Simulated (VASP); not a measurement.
# Gap of InP, level by level, part 5 of 8

Wanted: bands and gap of InP from one functional after another. LASPH is on for some levels and off for others; the table marks which. The start is a cell from a database of measured crystal structures.

VASP 6.6.1, plane waves and PAW; the level of theory is named at each step.

Still holding for the runs below: Spin-orbit coupling is off here; with elements this heavy it splits and shifts levels by tenths of an eV or more.

So far, least gap on mesh and path (eV): step 2 (bands, level LDA, k 4×4×4) 0.469; step 5 (bands, level TB-mBJ, k 4×4×4) 1.68; step 6 (bands, level BLYP, k 4×4×4) 0.588; step 7 (bands, level TPSS, k 4×4×4) 0.812; step 9 (bands, level HSE06, k 4×4×4) 1.53.

## 10. Bands with PBE0, k 4×4×4

This step: PBE0; plane waves and PAW (In_d, P) (VASP 6.6.1).

PBE0 keeps a quarter of exact exchange at all ranges; it tends to overshoot small gaps.

Input file INCAR:

```
SYSTEM = InP
PREC = Accurate
ENCUT = 400
EDIFF = 1E-06
NELM = 100
ISMEAR = 0
SIGMA = 0.02
LREAL = .FALSE.
ALGO = Normal
LHFCALC = .TRUE.
AEXX = 0.25
GGA = PE
LASPH = .TRUE.
NBANDS = 15
PRECFOCK = Fast
HFRCUT = -1
LORBIT = 11
LWAVE = .FALSE.
LCHARG = .FALSE.
KPAR = 4
```

Input file POSCAR:

```
InP
1.0
    0.0000000000      2.9343500000      2.9343500000
    2.9343500000      0.0000000000      2.9343500000
    2.9343500000      2.9343500000      0.0000000000
In P
1 1
Direct
    0.0000000000      0.0000000000      0.0000000000
    0.2500000000      0.2500000000      0.2500000000
```

Input file KPOINTS:

```
Automatic mesh
0
Gamma
4 4 4
0 0 0
```

Input file KPOINTS_OPT:

```
Line mode
6
Line-mode
Reciprocal
  0.00000000   0.00000000   0.00000000 GAMMA
  0.50000000   0.00000000   0.50000000 X

  0.50000000   0.00000000   0.50000000 X
  0.50000000   0.25000000   0.75000000 W

  0.50000000   0.25000000   0.75000000 W
  0.37500000   0.37500000   0.75000000 K

  0.37500000   0.37500000   0.75000000 K
  0.00000000   0.00000000   0.00000000 GAMMA

  0.00000000   0.00000000   0.00000000 GAMMA
  0.50000000   0.50000000   0.50000000 L

  0.50000000   0.50000000   0.50000000 L
  0.62500000   0.25000000   0.62500000 U

  0.62500000   0.25000000   0.62500000 U
  0.50000000   0.25000000   0.75000000 W

  0.50000000   0.25000000   0.75000000 W
  0.50000000   0.50000000   0.50000000 L

  0.50000000   0.50000000   0.50000000 L
  0.37500000   0.37500000   0.75000000 K

  0.62500000   0.25000000   0.62500000 U
  0.50000000   0.00000000   0.50000000 X
```

The projector-augmented-wave data sets are In_d and P (PBE family, release 64).

Run with:

```sh
$ mpirun -np 4 vasp_std
```

Numbers of over 12 decimals in the logs are rounded to 6 here.

What it wrote:

```text
[banner, memory and clock lines left out]
running    4 mpi-ranks, on    1 nodes
[...]
LDA part: xc-table for (Slater+PW92), standard interpolation
 found WAVECAR, reading the header
 POSCAR, INCAR and KPOINTS ok, starting setup
[...]
HFRCUT set to (new)   9.173865
 reading WAVECAR
 the WAVECAR file was read successfully
 initial charge from wavefunction
 entering main loop
       N       E                     dE             d eps       ncg     rms          rms(c)
DAV:   1    -0.107892470788E+02   -0.10789E+02   -0.37398E-01   297   0.791E+00    0.378E+00
DAV:   2    -0.107987027399E+02   -0.94557E-02   -0.42594E-02   316   0.155E+00    0.422E+00
DAV:   3    -0.107986257552E+02    0.76985E-04   -0.15990E-03   317   0.518E-01    0.284E+00
DAV:   4    -0.107984875768E+02    0.13818E-03   -0.23500E-04   381   0.180E-01    0.184E+00
DAV:   5    -0.107984480608E+02    0.39516E-04   -0.42979E-05   326   0.713E-02    0.113E+00
DAV:   6    -0.107984388281E+02    0.92327E-05   -0.14290E-05   326   0.372E-02    0.700E-01
DAV:   7    -0.107984360510E+02    0.27771E-05   -0.27631E-06   268   0.183E-02    0.430E-01
DAV:   8    -0.107984351503E+02    0.90062E-06   -0.72127E-07   134   0.953E-03
   1 F= -.10798435E+02 E0= -.10798435E+02  d E =-.314601E-21
 Start KPOINTS_OPT (optional k-point list driver)
k-point batch [1-8\60]
       N       E                     dE             ncg
DAV:   1     0.196816872573E+03   -0.25879E+04      240
DAV:   2    -0.861511599860E+03   -0.10583E+04      247
DAV:   3    -0.937543552940E+03   -0.76032E+02      310
DAV:   4    -0.940105604670E+03   -0.25621E+01      339
DAV:   5    -0.940200736784E+03   -0.95132E-01      378
DAV:   6    -0.940203522564E+03   -0.27858E-02      362
DAV:   7    -0.940203575540E+03   -0.52977E-04      378
DAV:   8    -0.940203576404E+03   -0.86388E-06      297
[...]
k-point batch [57-60\60]
       N       E                     dE             ncg
DAV:   1     0.222701125286E+04   -0.23580E+04      127
DAV:   2     0.173672485011E+04   -0.49029E+03      134
DAV:   3     0.170700644065E+04   -0.29718E+02      148
DAV:   4     0.170616779417E+04   -0.83865E+00      184
DAV:   5     0.170613737936E+04   -0.30415E-01      192
DAV:   6     0.170613640261E+04   -0.97675E-03      192
DAV:   7     0.170613638281E+04   -0.19799E-04      192
DAV:   8     0.170613638261E+04   -0.20571E-06      144
```

Wall time 68 s (4 MPI ranks of Intel Xeon 6975P-C (Granite Rapids), shared host); peak memory 0.62 GiB.

OUTCAR, selected parts (step 10):

```text
 POSITION                                       TOTAL-FORCE (eV/Angst)
 -----------------------------------------------------------------------------------
      0.00000      0.00000      0.00000         0.000000      0.000000      0.000000
      1.46717      1.46717      1.46717        -0.000000     -0.000000     -0.000000
 -----------------------------------------------------------------------------------
    total drift:                                0.000129      0.000135      0.000096

  FREE ENERGIE OF THE ION-ELECTRON SYSTEM (eV)
  ---------------------------------------------------
  free  energy   TOTEN  =       -10.7984351503 eV

  energy  without entropy=      -10.7984351503  energy(sigma->0) =      -10.79843515

[... 2 parts as in an earlier step ...]

[... 1 further part left out ...]
[key lines of the parts left out:]
E-fermi :   4.5149
```

The k-mesh is coarse for unscreened exact exchange, which converges slowly with it.

Electronic bands along the path, in eV, zero at the valence-band top; v1 is the highest filled band, c1 the lowest empty one:

```csv
point,v3,v2,v1,c1,c2,c3,c4
Γ,0.00,0.00,0.00,2.19,5.63,5.63,5.63
0.60 of the way,-4.35,-1.90,-1.90,3.57,4.52,8.89,8.89
X,-6.30,-2.56,-2.56,3.06,3.70,11.15,11.63
0.60 of the way,-6.19,-3.02,-2.97,4.40,4.95,8.90,9.11
W,-6.12,-3.24,-3.16,5.75,6.12,7.21,7.75
0.40 of the way,-6.12,-3.48,-2.72,4.86,6.06,7.83,8.37
K,-6.12,-3.64,-2.15,3.75,6.01,9.28,9.34
0.40 of the way,-4.82,-2.72,-0.90,4.56,6.67,6.73,7.01
Γ,0.00,0.00,0.00,2.19,5.63,5.63,5.63
0.40 of the way,-2.86,-0.44,-0.44,3.32,6.23,6.23,6.36
L,-6.31,-1.07,-1.07,2.96,6.37,6.37,8.75
0.60 of the way,-6.07,-3.08,-1.66,4.17,6.31,7.82,8.48
U,-6.12,-3.64,-2.15,3.75,6.01,9.28,9.34
0.40 of the way,-6.12,-3.56,-2.44,4.29,6.04,8.37,8.81
W,-6.12,-3.24,-3.16,5.75,6.12,7.21,7.75
0.40 of the way,-6.04,-3.26,-2.04,5.04,5.68,7.56,9.20
L,-6.31,-1.07,-1.07,2.96,6.37,6.37,8.75
0.60 of the way,-6.07,-3.08,-1.66,4.17,6.31,7.82,8.48
K,-6.12,-3.64,-2.15,3.75,6.01,9.28,9.34
jump to U,-6.12,-3.64,-2.15,3.75,6.01,9.28,9.34
0.40 of the way,-6.23,-3.16,-2.41,3.45,4.62,10.06,10.37
X,-6.30,-2.56,-2.56,3.06,3.70,11.15,11.63
```

Of the projections kept (In, P), the largest for each band there; the rest of the weight can lie on other orbitals:

| point | v3 | v2 | v1 | c1 | c2 | c3 | c4 |
| --- | --- | --- | --- | --- | --- | --- | --- |
| Γ | P 0.74 | P 0.74 | P 0.74 | In 0.51 | In 0.95 | In 0.95 | In 0.95 |
| X | In 0.75 | P 0.59 | P 0.59 | In 0.75 | In 0.77 | P 0.79 | In 0.59 |
| W | In 0.76 | P 0.59 | P 0.54 | P 0.63 | In 0.52 | In 0.75 | In 0.91 |
| K | In 0.75 | P 0.55 | P 0.61 | In 0.75 | In 0.51 | P 0.51 | In 0.63 |
| Γ | P 0.74 | P 0.74 | P 0.74 | In 0.51 | In 0.95 | In 0.95 | In 0.95 |
| L | In 0.66 | P 0.66 | P 0.66 | In 0.68 | In 0.87 | In 0.87 | P 0.71 |

The electronic bands as a text plot (rows in eV, shown from -6.3 to 5.6 only):

```
    5.4 |+++         ++         +++              + +          +
    4.9 |           +  +                            +
    4.4 |   +++    ++     ++++               +  +    ++    +
    3.9 |      +++++    ++    ++            + ++          + ++ ++
    3.4 | ++ ++++ +             +    +++   +           + +    ++
    2.9 |        +                 ++   +++             +       +
    2.4 |+                       ++
    1.9 |
    1.4 |
    0.9 |
    0.4 |
   -0.1 |*                      *****
   -0.6 | **                  ***    ***
   -1.1 | ***               **     **   ****           ***
   -1.6 |                 **  ***          ***       *** ***
   -2.1 |    **         **                  * **    *     * ***
   -2.6 |   *  *****   *    **                  *  * **        **
   -3.1 |           ***       **     *       *   ** *      *   *
   -3.6 |             ******                  **** *        ***
   -4.1 |
   -4.6 |    **                       **
   -5.1 |                   **
   -5.6 |      **         **            *
   -6.1 |        *********               ************************
         Γ       X    W  K        Γ      L     U  W     L   K|U X
```

The gap is 2.19 eV, direct at Γ. Against LDA that is +1.72 eV; this run took 8.7 times the core time, on fewer points of the path.

## 11. Bands with HSEsol, k 4×4×4

This step: HSEsol; plane waves and PAW (In_d, P) (VASP 6.6.1).

HSEsol is the screened hybrid built on PBEsol.

Edit INCAR of step 10 so:

```diff
@@ -11,3 +11,4 @@
 AEXX = 0.25
-GGA = PE
+GGA = PS
+HFSCREEN = 0.2
 LASPH = .TRUE.
@@ -15,3 +16,2 @@
 PRECFOCK = Fast
-HFRCUT = -1
 LORBIT = 11
```

POSCAR is that of step 10.

KPOINTS is that of step 10.

KPOINTS_OPT is that of step 10.

Run with:

```sh
$ mpirun -np 4 vasp_std
```

What it wrote:

```text
[banner, memory and clock lines left out]
running    4 mpi-ranks, on    1 nodes
[...]
[... a notice as in an earlier step ...]

 LDA part: xc-table for (Slater+PW92), standard interpolation
 found WAVECAR, reading the header
 POSCAR, INCAR and KPOINTS ok, starting setup
[...]
reading WAVECAR
 the WAVECAR file was read successfully
 initial charge from wavefunction
 entering main loop
       N       E                     dE             d eps       ncg     rms          rms(c)
DAV:   1    -0.104338652470E+02   -0.10434E+02   -0.31364E-01   299   0.573E+00    0.385E+00
DAV:   2    -0.104380323698E+02   -0.41671E-02   -0.26007E-02   328   0.130E+00    0.347E+00
DAV:   3    -0.104379026347E+02    0.12974E-03   -0.15479E-03   312   0.382E-01    0.228E+00
DAV:   4    -0.104378877736E+02    0.14861E-04   -0.19070E-04   296   0.942E-02    0.141E+00
DAV:   5    -0.104378659951E+02    0.21778E-04   -0.16296E-05   381   0.347E-02    0.882E-01
DAV:   6    -0.104378580262E+02    0.79690E-05   -0.45262E-06   349   0.210E-02    0.532E-01
DAV:   7    -0.104378560727E+02    0.19535E-05   -0.16775E-06   266   0.126E-02    0.320E-01
DAV:   8    -0.104378558069E+02    0.26586E-06   -0.50282E-07   120   0.775E-03
   1 F= -.10437856E+02 E0= -.10437856E+02  d E =-.257994E-30
 Start KPOINTS_OPT (optional k-point list driver)
k-point batch [1-8\60]
       N       E                     dE             ncg
DAV:   1     0.210006955900E+03   -0.25748E+04      240
DAV:   2    -0.816617341708E+03   -0.10266E+04      247
DAV:   3    -0.890328933943E+03   -0.73712E+02      317
DAV:   4    -0.892798278937E+03   -0.24693E+01      332
DAV:   5    -0.892891043557E+03   -0.92765E-01      386
DAV:   6    -0.892893127460E+03   -0.20839E-02      347
DAV:   7    -0.892893173028E+03   -0.45568E-04      393
DAV:   8    -0.892893173619E+03   -0.59071E-06      282
[...]
k-point batch [57-60\60]
       N       E                     dE             ncg
DAV:   1     0.223690922945E+04   -0.23481E+04      127
DAV:   2     0.175981707179E+04   -0.47709E+03      134
DAV:   3     0.173091575061E+04   -0.28901E+02      148
DAV:   4     0.173009857776E+04   -0.81717E+00      184
DAV:   5     0.173006936844E+04   -0.29209E-01      192
DAV:   6     0.173006843404E+04   -0.93440E-03      192
DAV:   7     0.173006841569E+04   -0.18352E-04      192
DAV:   8     0.173006841550E+04   -0.19085E-06      144
```

Wall time 71 s (4 MPI ranks); peak memory 0.99 GiB; 4.7 min of CPU time.

Parts of OUTCAR (step 11):

```text
 POSITION                                       TOTAL-FORCE (eV/Angst)
 -----------------------------------------------------------------------------------
      0.00000      0.00000      0.00000         0.000000      0.000000      0.000000
      1.46717      1.46717      1.46717        -0.000000     -0.000000     -0.000000
 -----------------------------------------------------------------------------------
    total drift:                                0.000185      0.000153      0.000123

  FREE ENERGIE OF THE ION-ELECTRON SYSTEM (eV)
  ---------------------------------------------------
  free  energy   TOTEN  =       -10.4378558069 eV

  energy  without entropy=      -10.4378558069  energy(sigma->0) =      -10.43785581

[... 2 parts as in an earlier step ...]

[... 1 further part left out ...]
[key lines of the parts left out:]
E-fermi :   4.8224
```

Electronic bands along the path, in eV, zero at the valence-band top; v1 is the highest filled band, c1 the lowest empty one:

```csv
point,v3,v2,v1,c1,c2,c3,c4
Γ,0.00,0.00,0.00,1.42,4.87,4.87,4.87
0.60 of the way,-4.35,-1.89,-1.89,2.80,3.75,8.12,8.12
X,-6.29,-2.55,-2.55,2.28,2.93,10.33,10.83
0.60 of the way,-6.18,-3.02,-2.98,3.64,4.20,8.11,8.31
W,-6.11,-3.24,-3.18,4.98,5.37,6.43,6.96
0.40 of the way,-6.11,-3.47,-2.73,4.11,5.30,7.05,7.57
K,-6.12,-3.62,-2.13,2.98,5.24,8.48,8.56
0.40 of the way,-4.81,-2.74,-0.91,3.80,5.90,5.95,6.26
Γ,0.00,0.00,0.00,1.42,4.87,4.87,4.87
0.40 of the way,-2.87,-0.44,-0.44,2.55,5.47,5.47,5.59
L,-6.29,-1.07,-1.07,2.18,5.61,5.61,7.92
0.60 of the way,-6.06,-3.08,-1.66,3.40,5.54,7.06,7.69
U,-6.12,-3.62,-2.13,2.98,5.24,8.48,8.56
0.40 of the way,-6.12,-3.55,-2.45,3.53,5.27,7.59,8.01
W,-6.11,-3.24,-3.18,4.98,5.37,6.43,6.96
0.40 of the way,-6.03,-3.24,-2.07,4.29,4.91,6.78,8.41
L,-6.29,-1.07,-1.07,2.18,5.61,5.61,7.92
0.60 of the way,-6.06,-3.08,-1.66,3.40,5.54,7.06,7.69
K,-6.12,-3.62,-2.13,2.98,5.24,8.48,8.56
jump to U,-6.12,-3.62,-2.13,2.98,5.24,8.48,8.56
0.40 of the way,-6.23,-3.16,-2.40,2.67,3.86,9.26,9.59
X,-6.29,-2.55,-2.55,2.28,2.93,10.33,10.83
```

Of the projections kept (In, P), the largest for each band there; the rest of the weight can lie on other orbitals:

```csv
point,v3,v2,v1,c1,c2,c3,c4
Γ,P 0.74,P 0.74,P 0.74,In 0.50,In 0.95,In 0.95,In 0.95
X,In 0.76,P 0.59,P 0.59,In 0.75,In 0.77,P 0.79,In 0.59
W,In 0.77,P 0.59,P 0.53,P 0.64,In 0.51,In 0.75,In 0.91
K,In 0.75,P 0.55,P 0.60,In 0.74,In 0.50,P 0.52,In 0.63
Γ,P 0.74,P 0.74,P 0.74,In 0.50,In 0.95,In 0.95,In 0.95
L,In 0.66,P 0.65,P 0.65,In 0.67,In 0.87,In 0.87,P 0.71
```

The electronic bands as a text plot (rows in eV, shown from -6.3 to 4.9 only):

```
    4.6 |+           ++         +++              + +          +
    4.2 | ++        +  +                            +
    3.7 |   +++    ++     ++++                  +    ++
    3.2 |      ++ +     +     ++            +++           +++  ++
    2.8 |    ++  + +     +           +     +   +       + +   ++
    2.3 | ++   ++++             +  ++ +++++             +      ++
    1.8 |
    1.4 |+                       ++
    0.9 |
    0.4 |
    0.0 |*                      *****
   -0.5 | **                  ***    *
   -0.9 | ***               **     ** ******            **
   -1.4 |                 **  ***          **        *** **
   -1.9 |    **                              **     *      **
   -2.3 |      ***      **                  *  **    **   *  ****
   -2.8 |   *     *** **    **       *           * *           **
   -3.3 |            ***      **             *   ****      *  *
   -3.7 |               ****                  ***           **
   -4.2 |    **
   -4.7 |                   **        **
   -5.1 |
   -5.6 |      **         **            *
   -6.1 |        *********               ************************
         Γ       X    W  K        Γ      L     U  W     L   K|U X
```

The gap is 1.42 eV, direct at Γ. Against LDA that is +0.95 eV; this run took 9.1 times the core time, on fewer points of the path.

(Part 5 of 8 ends here.)

[Lines on the potential files, build, host, timing and source positions are cut from VASP's logs without a mark.]

[Logs are printed without paths, hosts, clocks, repeated set-up lines and the standing remarks that a program may print on its own settings, such as how far it seeks lower states.]

[Hosts, paths, dates, database ids (printed as entryN), source tags and the programs' standing remarks are cut or masked in the printed files.]

[A measured line is paired with the nearest computed mode of its activity, which favours agreement.]

[In band tables of VASP the shares of atoms and orbitals are scaled to a sum of 1 inside the atoms' spheres.]
